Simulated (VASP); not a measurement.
# NaI (I4_1/amd) in VASP: further runs, part 2 of 2

VASP 6.6.1. The steps go on from the part before.

## Step 3: Single point, LDA

This run uses another cell than the first one, of 33.43 Å³/atom.

File INCAR:

```
PREC = Accurate ; ENCUT = 520
EDIFF = 1E-6 ; ISMEAR = 0
SIGMA = 0.01 ; LREAL = False
LASPH = True ; NELM = 80
ALGO = Normal ; ISIF = 2
LWAVE = False ; LCHARG = False
NBANDS = 22
```

File KPOINTS:

```
Automatic mesh
0
Gamma
  10 10 10
```

File POSCAR:

```
NaI
1.0
   -2.1506117062      2.1506117062      7.2274055274
    2.1506117062     -2.1506117062      7.2274055274
    2.1506117062      2.1506117062     -7.2274055274
Na I
2 2
Direct
    0.2500000000      0.7500000000      0.5000000000
    0.5000000000      0.5000000000      0.0000000000
    0.7500000000      0.2500000000      0.5000000000
    0.0000000000      0.0000000000      0.0000000000
```

Potentials or basis: VASP PAW LDA potentials, release 64 (Na_pv, I).

Command:

```sh
$ cat potpaw_LDA.64/Na_pv/POTCAR potpaw_LDA.64/I/POTCAR > POTCAR
$ mpirun -np 1 vasp_std > vasp.out
```

OUTCAR:

```text
PREC = Accurate
   ENCUT = 520
   EDIFF = 1E-6
   ISMEAR = 0
   LREAL = False
   LASPH = True
   NELM = 80
   ISIF = 2

 ion  position               nearest neighbor table
   1  0.250  0.750  0.500-   3 3.04   3 3.04   3 3.04   3 3.04
   2  0.500  0.500  0.000-   4 3.04   4 3.04   4 3.04   4 3.04
   3  0.750  0.250  0.500-   1 3.04   1 3.04   1 3.04   1 3.04
   4  0.000  0.000  0.000-   2 3.04   2 3.04   2 3.04   2 3.04

  LATTYP: Found a body centered tetragonal cell.
 ALAT       =     4.3012234124
 C/A-ratio  =     3.3606278188

  Lattice vectors:

 A1 = (  -2.1506117062,   2.1506117062,   7.2274055274)
 A2 = (   2.1506117062,  -2.1506117062,   7.2274055274)
 A3 = (   2.1506117062,   2.1506117062,  -7.2274055274)

Analysis of symmetry for initial positions (statically):
=====================================================================
 Subroutine PRICEL returns:
 Original cell was already a primitive cell.

 Routine SETGRP: Setting up the symmetry group for a
 body centered tetragonal supercell.

 Subroutine GETGRP returns: Found 16 space group operations
 (whereof  8 operations were pure point group operations)
 out of a pool of 16 trial point group operations.

The static configuration has the point symmetry D_2d.
 The point group associated with its full space group is D_4h.

Analysis of symmetry for dynamics (positions and initial velocities):
=====================================================================
 Subroutine PRICEL returns:
 Original cell was already a primitive cell.

 Routine SETGRP: Setting up the symmetry group for a
 body centered tetragonal supercell.

 Subroutine GETGRP returns: Found 16 space group operations
 (whereof  8 operations were pure point group operations)
 out of a pool of 16 trial point group operations.

The dynamic configuration has the point symmetry D_2d.
[... 114 lines left out ...]
   PSTRESS=    0.0 pullay stress
   NELECT =      28.0000    total number of electrons
   NUPDOWN=      -1.0000    fix difference up-down
   EMIN   =  10.00;   EMAX   =-10.00  energy-range for DOS
   EFERMI =   0.00;   METHOD = LEGACY
   ISMEAR =     0;   SIGMA  =   0.01  broadening in eV -4-tet -1-fermi 0-gaus
   EFERMI_NEDOS =   21; number of points for ismear=-14 and -15
   IALGO  =     38    algorithm
   IMIX   =      4    mixing-type and parameters
     AMIX     =   0.40;   BMIX     =  1.00
     AMIX_MAG =   1.60;   BMIX_MAG =  1.00
  volume/ion in A,a.u.               =      33.43       225.58
  Fermi-wavevector in a.u.,A,eV,Ry     =   0.972162  1.837120 12.858855  0.945099
  Thomas-Fermi vector in A             =   2.102438
   LORBIT       =      0    0 simple, 1 ext, 2 COOP (PROOUT), +10 PAW based schemes
   GGA     = CA    functional components
   LHFCALC =     F    Hartree Fock is set to
   AEXX    =    0.0000 exact exchange contribution
   IVDW    =     0    specifies the selected vdW correction
   LEPSILON=     F    determine dielectric tensor
   LRPA    =     F    only Hartree local field effects (RPA)
 non-spin polarized calculation
 Gauss-broadening in eV      SIGMA  =   0.01
  energy-cutoff  :      520.00
  volume of cell :      133.71
 maximum number of plane-waves:      3640
 NGX is ok and might be reduce to    60
   NGX = 29   NGY = 29   NGZ = 29

 number of electron      28.0000004 magnetization

 Free energy of the ion-electron system (eV)
  ---------------------------------------------------
  ext. energy  EPLUGINS =         0.00000000
  ---------------------------------------------------
  free energy    TOTEN  =       -11.45370215 eV

  energy without entropy =      -11.45370215  energy(sigma->0) =      -11.45370215

 E-fermi :   1.4768     XC(G=0):  -8.1002

 val. band max:        1.3726783383   @ k =  -0.1000   0.1000   0.0000
 cond. band min:       3.8810762162   @ k =   0.0000   0.0000   0.0000
 fundamental gap:      2.5083978779
 Fermi energy:         1.4768206878

 k-point     1 :       0.0000    0.0000    0.0000
  band No.  band energies     occupation
      1     -21.7832      2.00000
      2     -21.7760      2.00000
      3     -21.7444      2.00000
      4     -21.7444      2.00000
      5     -21.7438      2.00000
      6     -21.7438      2.00000
[... 589 lines left out ...]
     21       9.7855      0.00000
     22      10.0084      0.00000

 [... further k-points ...]
[... 5 lines left out ...]
  --------------------------------------------------------------------------------------
  -------------------------------------------------------------------------------------
  Total        0.0385722      0.0385722     -0.0048236      0.0000000     -0.0000000      0.0000000
  in kB        0.4621883      0.4621883     -0.0577989      0.0000000     -0.0000000      0.0000000
  external PRESSURE =       0.2888593 kB  Pullay stress =       0.0000000 kB

 VOLUME and BASIS-vectors are now :
 -----------------------------------------------------------------------------
  energy-cutoff  :      520.00
  volume of cell :      133.71
      direct lattice vectors                 reciprocal lattice vectors
    -2.150611706  2.150611706  7.227405527     0.000000000  0.232491992  0.069181119
     2.150611706 -2.150611706  7.227405527     0.232491992  0.000000000  0.069181119
     2.150611706  2.150611706 -7.227405527     0.232491992  0.232491992  0.000000000

 POSITION                                       TOTAL-FORCE (eV/Angst)
 -----------------------------------------------------------------------------------
      2.15061     -0.00000      3.61370        -0.000000      0.000000     -0.000000
      0.00000      0.00000      7.22741        -0.000000      0.000000     -0.000000
     -0.00000      2.15061      3.61370         0.000000      0.000000     -0.000000
      0.00000      0.00000      0.00000         0.000000     -0.000000      0.000000
 -----------------------------------------------------------------------------------
    total drift:                               -0.000000      0.000000      0.000000

  FREE ENERGIE OF THE ION-ELECTRON SYSTEM (eV)
  ---------------------------------------------------
  free  energy   TOTEN  =       -11.4537021500 eV

  energy  without entropy=      -11.4537021500  energy(sigma->0) =      -11.45370215
```

stdout:

```text
POSCAR found type information on POSCAR NaI
 POSCAR found :  2 types and       4 ions
 scaLAPACK will be used
 LDA part: xc-table for (Slater(with rela. corr.)+CA(PZ))
 , standard interpolation
 POSCAR, INCAR and KPOINTS ok, starting setup
 FFT: planning ... GRIDC
 FFT: planning ... GRID_SOFT
 FFT: planning ... GRID
 WAVECAR not read
 entering main loop
```

Run time: 4.6 min. Hardware: 1 thread of Intel Xeon 6975P-C (Granite Rapids), shared host; peak memory 0.52 GiB.

Results:

```
Free energy            : -11.4537 eV
Pressure               : 0.0 GPa
Band gap on the k mesh : 2.51 eV (least direct gap 2.53 eV)
```

Caveat: spin-orbit coupling is left out, which moves the levels of the heavy elements.

## Step 4: Single point, r2SCAN

This run uses another cell than the first one, of 33.43 Å³/atom.

POSCAR is that of step 3.

File INCAR.step1:

```
SYSTEM = NaI
PREC     = Accurate       ! precision mode
ENCUT    = 520            ! plane-wave cutoff, eV
ISMEAR   = 0              ! smearing method
SIGMA    = 0.01           ! smearing width, eV
LREAL    = .False.        ! projectors in reciprocal space
LASPH    = .True.         ! aspherical terms in the spheres
NELM     = 100            ! most SCF steps
NBANDS   = 22             ! bands
GGA      = PE             ! functional
ALGO     = Normal         ! electronic algorithm
EDIFF    = 1E-4           ! SCF threshold, eV
LWAVE    = .True.         ! write WAVECAR
LCHARG   = .False.        ! write CHGCAR
```

File INCAR.step2:

```
SYSTEM = NaI
PREC     = Accurate       ! precision mode
ENCUT    = 520            ! plane-wave cutoff, eV
EDIFF    = 1E-7           ! SCF threshold, eV
ISMEAR   = 0              ! smearing method
SIGMA    = 0.01           ! smearing width, eV
LREAL    = .False.        ! projectors in reciprocal space
LASPH    = .True.         ! aspherical terms in the spheres
NELM     = 100            ! most SCF steps
ALGO     = Normal         ! electronic algorithm
ISIF     = 2              ! what is computed and relaxed
LWAVE    = .False.        ! write WAVECAR
LCHARG   = .False.        ! write CHGCAR
METAGGA  = R2SCAN         ! meta-GGA
LMIXTAU  = .True.       
NBANDS   = 22             ! bands
ISTART   = 1
```

File KPOINTS:

```
Automatic mesh
0
Gamma
  10 10 10
  0 0 0
```

Potentials or basis: VASP PAW PBE potentials, release 64 (Na_pv, I).

Command:

```sh
$ cat potpaw_PBE.64/Na_pv/POTCAR potpaw_PBE.64/I/POTCAR > POTCAR
$ cp INCAR.step1 INCAR
$ mpirun -np 1 vasp_std > vasp.out
$ cp INCAR.step2 INCAR
$ mpirun -np 1 vasp_std > vasp.out
```

Wall time 22 min (1 thread of Intel Xeon 6975P-C (Granite Rapids), shared host); peak memory 0.7 GiB.

It converged, with:

```
Free energy            : -61.5030 eV
Pressure               : 1.8 GPa
Band gap on the k mesh : 3.45 eV (least direct gap 3.48 eV)
```

Stress tensor (GPa, compression positive):
```
2.02 0.00 0.00
0.00 2.02 0.00
0.00 0.00 1.34
```

Levels at points of the mesh, in eV from the valence-band top:
| k point | band 11 | band 12 | band 13 | band 14 | band 15 | band 16 | band 17 | band 18 |
| --- | --- | --- | --- | --- | --- | --- | --- | --- |
| (0.00, 0.00, 0.00) | -0.89 | -0.82 | -0.82 | -0.03 | 3.45 | 5.43 | 5.79 | 6.31 |
| (0.50, 0.00, 0.00) | -1.55 | -0.85 | -0.57 | -0.54 | 4.77 | 5.64 | 6.22 | 7.64 |
| (0.50, 0.50, 0.00) | -2.26 | -2.26 | -0.72 | -0.72 | 4.31 | 4.31 | 6.40 | 6.40 |
| (0.50, 0.50, 0.50) | -1.11 | -1.11 | -0.57 | -0.57 | 4.61 | 4.61 | 6.38 | 6.38 |

Caveat: the PAW data sets were made with another functional, which shifts forces and pressure a little; spin-orbit coupling is left out, which moves the levels of the heavy elements. A k mesh can miss the band edges.

## Step 5: The runs side by side

| level | potentials or basis | cell | k mesh | gap on the mesh (eV) | pressure (GPa) |
| --- | --- | --- | --- | --- | --- |
| LDA | VASP PAW LDA potentials, release 64 (Na_pv, I) | a = 7.802 Å, angles 148.2, 148.2, 45.6°, 4 atoms | 8 × 8 × 8 | 2.53 | 0.3 |
| LDA | VASP PAW LDA potentials, release 64 (Na_pv, I) | a = 7.841 Å, angles 148.2, 148.2, 45.6°, 4 atoms | 10 × 10 × 10 | 2.51 | 0.0 |
| r2SCAN | VASP PAW PBE potentials, release 64 (Na_pv, I) | a = 7.841 Å, angles 148.2, 148.2, 45.6°, 4 atoms | 10 × 10 × 10 | 3.45 | 1.8 |

Alike in all rows: task single point; no spin polarisation; cutoff (eV) 520; smearing gaussian 0.01 eV.

Caveats: spin-orbit coupling is left out, which moves the levels of the heavy elements; the PAW data sets were made with another functional, which shifts forces and pressure a little (at least some runs).

Absolute energies hang on the potentials; compare differences alone.
